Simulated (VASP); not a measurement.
# Sc3Hg (Pm-3m) in VASP: further runs

Sc3Hg is run at these levels: PBEsol; tasks: single point.

Program: VASP 6.6.1. These are calculated values, not measurements. Logs are shortened: lines on timing, memory, paths and dates and some standing lists are left out, and cuts for length are marked.

### Step 1. The cell of the first run

The structure is cubic, space group Pm-3m (No. 221). The conventional cell has a = 4.465 Å, b = 4.465 Å, c = 4.465 Å, α = 90.00°, β = 90.00°, γ = 90.00°. Sc (site symmetry 4/mmm) has 8 Sc at 3.16 Å and 4 Hg at 3.16 Å within 4.2 Å. Within 4.2 Å of Hg (site symmetry m-3m) lie 12 Sc at 3.16 Å.

### Step 2. Single point, PBEsol

Input file INCAR:

```
PREC = Accurate
ENCUT = 500
EDIFF = 1E-6
ISMEAR = 0
SIGMA = 0.1
LREAL = False
LASPH = True
NELM = 120
ALGO = Normal
ISIF = 2
LWAVE = False
LCHARG = False
GGA = PS
NBANDS = 30
GGA_COMPAT = False
```

Input file KPOINTS:

```
Automatic mesh
0
Gamma
  4 4 4
```

Input file POSCAR:

```
Sc3Hg
1.0
    4.4646507400      0.0000000000      0.0000000000
    0.0000000000      4.4646507400      0.0000000000
    0.0000000000      0.0000000000      4.4646507400
Sc Hg
3 1
Direct
    0.0000000000      0.5000000000      0.5000000000
    0.5000000000      0.0000000000      0.5000000000
    0.5000000000      0.5000000000      0.0000000000
    0.0000000000      0.0000000000      0.0000000000
```

Potentials or basis: VASP PAW PBE potentials, release 64 (Sc_sv, Hg).

Started as:

```
$ cat potpaw_PBE.64/Sc_sv/POTCAR potpaw_PBE.64/Hg/POTCAR > POTCAR
$ mpirun -np 1 vasp_std > vasp.out
```

OUTCAR:

```text
PREC = Accurate
   ENCUT = 500
   EDIFF = 1E-6
   ISMEAR = 0
   LREAL = False
   LASPH = True
   NELM = 120
   ISIF = 2
   GGA = PS

 ion  position               nearest neighbor table
   1  0.000  0.500  0.500-   2 3.16   3 3.16   4 3.16   3 3.16   4 3.16   2 3.16   4 3.16   4 3.16
                             2 3.16   3 3.16   3 3.16   2 3.16
   2  0.500  0.000  0.500-   1 3.16   3 3.16   4 3.16   3 3.16   4 3.16   1 3.16   3 3.16   3 3.16
                             1 3.16   4 3.16   4 3.16   1 3.16
   3  0.500  0.500  0.000-   1 3.16   2 3.16   4 3.16   1 3.16   2 3.16   2 3.16   4 3.16   2 3.16
                             1 3.16   4 3.16   1 3.16   4 3.16
   4  0.000  0.000  0.000-   1 3.16   2 3.16   3 3.16   1 3.16   2 3.16   1 3.16   3 3.16   1 3.16
                             2 3.16   3 3.16   2 3.16   3 3.16

  LATTYP: Found a simple cubic cell.
 ALAT       =     4.4646507400

  Lattice vectors:

 A1 = (   4.4646507400,   0.0000000000,   0.0000000000)
 A2 = (   0.0000000000,   4.4646507400,   0.0000000000)
 A3 = (   0.0000000000,   0.0000000000,   4.4646507400)

Analysis of symmetry for initial positions (statically):
=====================================================================
 Subroutine PRICEL returns:
 Original cell was already a primitive cell.

 Routine SETGRP: Setting up the symmetry group for a
 simple cubic supercell.

 Subroutine GETGRP returns: Found 48 space group operations
 (whereof 48 operations were pure point group operations)
 out of a pool of 48 trial point group operations.

The static configuration has the point symmetry O_h .

Analysis of symmetry for dynamics (positions and initial velocities):
=====================================================================
 Subroutine PRICEL returns:
 Original cell was already a primitive cell.

 Routine SETGRP: Setting up the symmetry group for a
 simple cubic supercell.

 Subroutine GETGRP returns: Found 48 space group operations
 (whereof 48 operations were pure point group operations)
 out of a pool of 48 trial point group operations.

The dynamic configuration has the point symmetry O_h .

 Subroutine INISYM returns: Found 48 space group operations
 (whereof 48 operations are pure point group operations),
 and found     1 'primitive' translations

----------------------------------------------------------------------------------------

                                     Primitive cell

  volume of cell :      88.9944

  direct lattice vectors                    reciprocal lattice vectors
     4.464650740  0.000000000  0.000000000     0.223981686  0.000000000  0.000000000
     0.000000000  4.464650740  0.000000000     0.000000000  0.223981686  0.000000000
     0.000000000  0.000000000  4.464650740     0.000000000  0.000000000  0.223981686

  length of vectors
     4.464650740  4.464650740  4.464650740     0.223981686  0.223981686  0.223981686

  position of ions in fractional coordinates (direct lattice)
     0.000000000  0.500000000  0.500000000
     0.500000000  0.000000000  0.500000000
     0.500000000  0.500000000  0.000000000
     0.000000000  0.000000000  0.000000000

  ion indices of the primitive-cell ions
   primitive index   ion index
                 1           1
                 2           2
                 3           3
                 4           4

----------------------------------------------------------------------------------------

 KPOINTS: Automatic mesh

Automatic generation of k-mesh.
 Grid dimensions read from file:
 generate k-points for:    4    4    4

 Generating k-lattice:

  Cartesian coordinates                     Fractional coordinates (reciprocal lattice)
     0.055995421  0.000000000  0.000000000     0.250000000  0.000000000  0.000000000
     0.000000000  0.055995421  0.000000000     0.000000000  0.250000000  0.000000000
     0.000000000  0.000000000  0.055995421     0.000000000  0.000000000  0.250000000

  Length of vectors
     0.055995421  0.055995421  0.055995421

  Shift w.r.t. Gamma in fractional coordinates (k-lattice)
     0.000000000  0.000000000  0.000000000

 Subroutine IBZKPT returns following result:
 ===========================================

 Found     10 irreducible k-points:

 Following reciprocal coordinates:
            Coordinates               Weight
  0.000000  0.000000  0.000000      1.000000
  0.250000  0.000000  0.000000      6.000000
  0.500000  0.000000  0.000000      3.000000
  0.250000  0.250000  0.000000     12.000000
  0.500000  0.250000  0.000000     12.000000
  0.500000  0.500000  0.000000      3.000000
  0.250000  0.250000  0.250000      8.000000
  0.500000  0.250000  0.250000     12.000000
  0.500000  0.500000  0.250000      6.000000
  0.500000  0.500000  0.500000      1.000000
   k-points           NKPTS =     10   k-points in BZ     NKDIM =     10   number of bands    NBANDS=     30
   number of dos      NEDOS =    301   number of ions     NIONS =      4
   total plane-waves  NPLWV =  46656
   dimension x,y,z NGX =    36 NGY =   36 NGZ =   36
   dimension x,y,z NGXF=    72 NGYF=   72 NGZF=   72
   ions per type =               3   1
   NGX,Y,Z   is equivalent  to a cutoff of  13.40, 13.40, 13.40 a.u.
   NGXF,Y,Z  is equivalent  to a cutoff of  26.81, 26.81, 26.81 a.u.
 SYSTEM =  unknown system
   PREC   = accura    normal or accurate (medium, high low for compatibility)
   ISTART =      0    job   : 0-new  1-cont  2-samecut
   ICHARG =      2    charge: 1-file 2-atom 10-const
   ISPIN  =      1    spin polarized calculation?
   LNONCOLLINEAR =      F non collinear calculations
   LSORBIT =      F    spin-orbit coupling
   LASPH  =      T    aspherical Exc in radial PAW
   ENCUT  =  500.0 eV  36.75 Ry    6.06 a.u.   8.14  8.14  8.14*2*pi/ulx,y,z
   NELM   =    120;   NELMIN=  2; NELMDL= -5     # of ELM steps
   EDIFF  = 0.1E-05   stopping-criterion for ELM
   LREAL  =      F    real-space projection
   EDIFFG = 0.1E-04   stopping-criterion for IOM
   NSW    =      0    number of steps for IOM
   IBRION =     -1    ionic relax: 0-MD 1-quasi-New 2-CG
   NFREE  =      0    steps in history (QN), initial steepest desc. (CG)
   ISIF   =      2    stress and relaxation
   ISYM   =      2    0-nonsym 1-usesym 2-fastsym
   POTIM  = 0.5000    time-step for ionic-motion
   TEBEG  =    0.0;   TEEND  =   0.0 temperature during run
   PSTRESS=    0.0 pullay stress
   NELECT =      45.0000    total number of electrons
   NUPDOWN=      -1.0000    fix difference up-down
   EMIN   =  10.00;   EMAX   =-10.00  energy-range for DOS
   EFERMI =   0.00;   METHOD = LEGACY
   ISMEAR =     0;   SIGMA  =   0.10  broadening in eV -4-tet -1-fermi 0-gaus
   EFERMI_NEDOS =   21; number of points for ismear=-14 and -15
   IALGO  =     38    algorithm
   IMIX   =      4    mixing-type and parameters
     AMIX     =   0.40;   BMIX     =  1.00
     AMIX_MAG =   1.60;   BMIX_MAG =  1.00
  volume/ion in A,a.u.               =      22.25       150.14
  Fermi-wavevector in a.u.,A,eV,Ry     =   1.304242  2.464660 23.144152  1.701047
  Thomas-Fermi vector in A             =   2.435191
   LORBIT       =      0    0 simple, 1 ext, 2 COOP (PROOUT), +10 PAW based schemes
   GGA     = PS    functional components
   LHFCALC =     F    Hartree Fock is set to
   AEXX    =    0.0000 exact exchange contribution
   IVDW    =     0    specifies the selected vdW correction
   LEPSILON=     F    determine dielectric tensor
   LRPA    =     F    only Hartree local field effects (RPA)
 non-spin polarized calculation
 Gauss-broadening in eV      SIGMA  =   0.10
  energy-cutoff  :      500.00
  volume of cell :       88.99
 maximum number of plane-waves:      2301
 NGX is ok and might be reduce to    36
   NGX = 17   NGY = 17   NGZ = 17

 number of electron      44.9999994 magnetization

 Free energy of the ion-electron system (eV)
  ---------------------------------------------------
  ext. energy  EPLUGINS =         0.00000000
  ---------------------------------------------------
  free energy    TOTEN  =       -21.50415414 eV

  energy without entropy =      -21.46028656  energy(sigma->0) =      -21.48222035

 E-fermi :   4.1389     XC(G=0): -10.6569

 val. band max:        4.1109627253   @ k =   0.5000   0.0000   0.0000
 cond. band min:       4.1583362230   @ k =   0.5000   0.2500   0.0000
 fundamental gap:      0.0473734977
 Fermi energy:         4.1389032210

 k-point     1 :       0.0000    0.0000    0.0000
  band No.  band energies     occupation
      1     -45.2898      2.00000
      2     -45.1985      2.00000
      3     -45.1985      2.00000
      4     -24.1615      2.00000
      5     -24.1615      2.00000
      6     -24.1615      2.00000
[... 22 lines left out ...]
     29       6.7029      0.00000
     30       6.7030      0.00000

 k-point     2 :       0.2500    0.0000    0.0000
  band No.  band energies     occupation
      1     -45.2782      2.00000
      2     -45.2101      2.00000
      3     -45.1984      2.00000
      4     -24.1319      2.00000
      5     -24.1319      2.00000
      6     -24.1145      2.00000
[... 22 lines left out ...]
     29       6.8782      0.00000
     30       6.8906      0.00000

 k-point     3 :       0.5000    0.0000    0.0000
  band No.  band energies     occupation
      1     -45.2592      2.00000
      2     -45.2289      2.00000
      3     -45.1982      2.00000
      4     -24.0916      2.00000
      5     -24.0916      2.00000
      6     -24.0166      2.00000
[... 22 lines left out ...]
     29       6.3295      0.00000
     30       6.4493      0.00000

 k-point     4 :       0.2500    0.2500    0.0000
  band No.  band energies     occupation
      1     -45.2678      2.00000
      2     -45.2135      2.00000
      3     -45.2050      2.00000
      4     -24.1499      2.00000
      5     -24.1005      2.00000
      6     -24.0490      2.00000
[... 154 lines left out ...]
     29       6.5522      0.00000
     30       6.6035      0.00000

 k-point     9 :       0.5000    0.5000    0.2500
  band No.  band energies     occupation
      1     -45.2285      2.00000
      2     -45.2284      2.00000
      3     -45.2284      2.00000
      4     -24.2179      2.00000
      5     -24.1402      2.00000
      6     -24.0907      2.00000
[... 22 lines left out ...]
     29       6.5924      0.00000
     30       6.6005      0.00000

 k-point    10 :       0.5000    0.5000    0.5000
  band No.  band energies     occupation
      1     -45.2283      2.00000
      2     -45.2283      2.00000
      3     -45.2283      2.00000
      4     -24.2784      2.00000
      5     -24.1384      2.00000
      6     -24.1384      2.00000
[... 22 lines left out ...]
     29       6.5510      0.00000
     30       6.5510      0.00000

------------------------ aborting loop because EDIFF is reached ----------------------------------------

  FORCE on cell =-STRESS in cart. coord.  units (eV):
  Direction    XX          YY          ZZ          XY          YZ          ZX
  --------------------------------------------------------------------------------------
  -------------------------------------------------------------------------------------
  Total       -1.4579604     -1.4579604     -1.4579604      0.0000000      0.0000000      0.0000000
  in kB      -26.2478559    -26.2478559    -26.2478559      0.0000000      0.0000000      0.0000000
  external PRESSURE =     -26.2478559 kB  Pullay stress =       0.0000000 kB

 VOLUME and BASIS-vectors are now :
 -----------------------------------------------------------------------------
  energy-cutoff  :      500.00
  volume of cell :       88.99
      direct lattice vectors                 reciprocal lattice vectors
     4.464650740  0.000000000  0.000000000     0.223981686  0.000000000  0.000000000
     0.000000000  4.464650740  0.000000000     0.000000000  0.223981686  0.000000000
     0.000000000  0.000000000  4.464650740     0.000000000  0.000000000  0.223981686

 POSITION                                       TOTAL-FORCE (eV/Angst)
 -----------------------------------------------------------------------------------
      0.00000      2.23233      2.23233         0.000000      0.000000      0.000000
      2.23233      0.00000      2.23233         0.000000      0.000000      0.000000
      2.23233      2.23233      0.00000         0.000000      0.000000      0.000000
      0.00000      0.00000      0.00000         0.000000      0.000000      0.000000
 -----------------------------------------------------------------------------------
    total drift:                                0.000000      0.000000      0.000000

  FREE ENERGIE OF THE ION-ELECTRON SYSTEM (eV)
  ---------------------------------------------------
  free  energy   TOTEN  =       -21.5041541407 eV

  energy  without entropy=      -21.4602865637  energy(sigma->0) =      -21.48222035
```

Wall time 14 s (1 thread of Intel Xeon 6975P-C (Granite Rapids), shared host); peak memory 0.2 GiB.

Results:

| Item | Value |
| --- | --- |
| Free energy | -21.5042 eV |
| Pressure | -2.6 GPa |
| Band gap on the k mesh | zero (an odd number of electrons rules out a gap without spin polarisation) |

Levels at points of the mesh, in eV from the Fermi level:
```
           k point  band 19  band 20  band 21  band 22  band 23  band 24  band 25  band 26
(0.00, 0.00, 0.00)    -2.58    -0.13    -0.13    -0.13    -0.11    -0.11     1.24     1.24
(0.50, 0.00, 0.00)    -3.89    -1.26    -0.50    -0.50    -0.03     0.91     1.01     1.01
(0.50, 0.50, 0.00)    -2.53    -2.53    -1.33    -0.55     0.07     0.37     0.37     1.30
(0.50, 0.50, 0.50)    -1.00    -1.00    -1.00    -0.63    -0.63    -0.63     0.26     1.24
```

Caveat: the PAW data sets were made with another functional, which shifts forces and pressure a little; spin-orbit coupling is left out, which moves the levels of the heavy elements.

### Step 3. Single point, PBEsol

Input file INCAR:

```
  PREC = Accurate
  ENCUT = 500
  EDIFF = 1E-6
  ISMEAR = 0
  SIGMA = 0.1
  LREAL = False
  LASPH = True
  NELM = 120
  ALGO = Normal
  ISIF = 2
  LWAVE = False
  LCHARG = False
  GGA = PS
  NBANDS = 30
  GGA_COMPAT = False
```

Input file KPOINTS:

```
regular mesh
0
Gamma
  5 5 5
```

POSCAR is that of step 2.

Potentials or basis: VASP PAW PBE potentials, release 64 (Sc_sv, Hg).

Started as:

```
$ cat potpaw_PBE.64/Sc_sv/POTCAR potpaw_PBE.64/Hg/POTCAR > POTCAR
$ mpirun -np 1 vasp_std > vasp.out
```

OUTCAR:

```text
PREC = Accurate
   ENCUT = 500
   EDIFF = 1E-6
   ISMEAR = 0
   LREAL = False
   LASPH = True
   NELM = 120
   ISIF = 2
   GGA = PS

 ion  position               nearest neighbor table
   1  0.000  0.500  0.500-   2 3.16   3 3.16   4 3.16   3 3.16   4 3.16   2 3.16   4 3.16   4 3.16
                             2 3.16   3 3.16   3 3.16   2 3.16
   2  0.500  0.000  0.500-   1 3.16   3 3.16   4 3.16   3 3.16   4 3.16   1 3.16   3 3.16   3 3.16
                             1 3.16   4 3.16   4 3.16   1 3.16
   3  0.500  0.500  0.000-   1 3.16   2 3.16   4 3.16   1 3.16   2 3.16   2 3.16   4 3.16   2 3.16
                             1 3.16   4 3.16   1 3.16   4 3.16
   4  0.000  0.000  0.000-   1 3.16   2 3.16   3 3.16   1 3.16   2 3.16   1 3.16   3 3.16   1 3.16
                             2 3.16   3 3.16   2 3.16   3 3.16

  LATTYP: Found a simple cubic cell.
 ALAT       =     4.4646507400

  Lattice vectors:

 A1 = (   4.4646507400,   0.0000000000,   0.0000000000)
 A2 = (   0.0000000000,   4.4646507400,   0.0000000000)
 A3 = (   0.0000000000,   0.0000000000,   4.4646507400)

Analysis of symmetry for initial positions (statically):
[... 164 lines left out ...]

 val. band max:        4.0789422810   @ k =   0.4000   0.0000   0.0000
 cond. band min:       4.1630576112   @ k =   0.2000   0.2000   0.0000
 fundamental gap:      0.0841153302
 Fermi energy:         4.1312092410

 k-point     1 :       0.0000    0.0000    0.0000
  band No.  band energies     occupation
      1     -45.3263      2.00000
      2     -45.2352      2.00000
      3     -45.2352      2.00000
      4     -24.1960      2.00000
      5     -24.1960      2.00000
      6     -24.1960      2.00000
[... 319 lines left out ...]
     29       6.6162      0.00000
     30       6.6354      0.00000

------------------------ aborting loop because EDIFF is reached ----------------------------------------

  FORCE on cell =-STRESS in cart. coord.  units (eV):
  Direction    XX          YY          ZZ          XY          YZ          ZX
  --------------------------------------------------------------------------------------
  -------------------------------------------------------------------------------------
  Total       -1.4393213     -1.4393213     -1.4393213      0.0000000      0.0000000     -0.0000000
  in kB      -25.9122942    -25.9122942    -25.9122942      0.0000000      0.0000000     -0.0000000
  external PRESSURE =     -25.9122942 kB  Pullay stress =       0.0000000 kB

 VOLUME and BASIS-vectors are now :
 -----------------------------------------------------------------------------
  energy-cutoff  :      500.00
  volume of cell :       88.99
      direct lattice vectors                 reciprocal lattice vectors
     4.464650740  0.000000000  0.000000000     0.223981686  0.000000000  0.000000000
     0.000000000  4.464650740  0.000000000     0.000000000  0.223981686  0.000000000
     0.000000000  0.000000000  4.464650740     0.000000000  0.000000000  0.223981686

 POSITION                                       TOTAL-FORCE (eV/Angst)
 -----------------------------------------------------------------------------------
      0.00000      2.23233      2.23233         0.000000      0.000000      0.000000
      2.23233      0.00000      2.23233         0.000000      0.000000      0.000000
      2.23233      2.23233      0.00000         0.000000      0.000000      0.000000
      0.00000      0.00000      0.00000         0.000000      0.000000      0.000000
 -----------------------------------------------------------------------------------
    total drift:                                0.000000      0.000000      0.000000

  FREE ENERGIE OF THE ION-ELECTRON SYSTEM (eV)
  ---------------------------------------------------
  free  energy   TOTEN  =       -21.5080062466 eV

  energy  without entropy=      -21.4722081244  energy(sigma->0) =      -21.49010719
```

Run time: 13 s. Hardware: 1 thread of Intel Xeon 6975P-C (Granite Rapids), shared host; peak memory 0.2 GiB.

What came out:

```yaml
Free_energy: -21.5080 eV
Pressure: -2.6 GPa
Band_gap_on_the_k_mesh: zero (an odd number of electrons rules out a gap without spin polarisation)
```

Caveat: the PAW data sets were made with another functional, which shifts forces and pressure a little; spin-orbit coupling is left out, which moves the levels of the heavy elements.
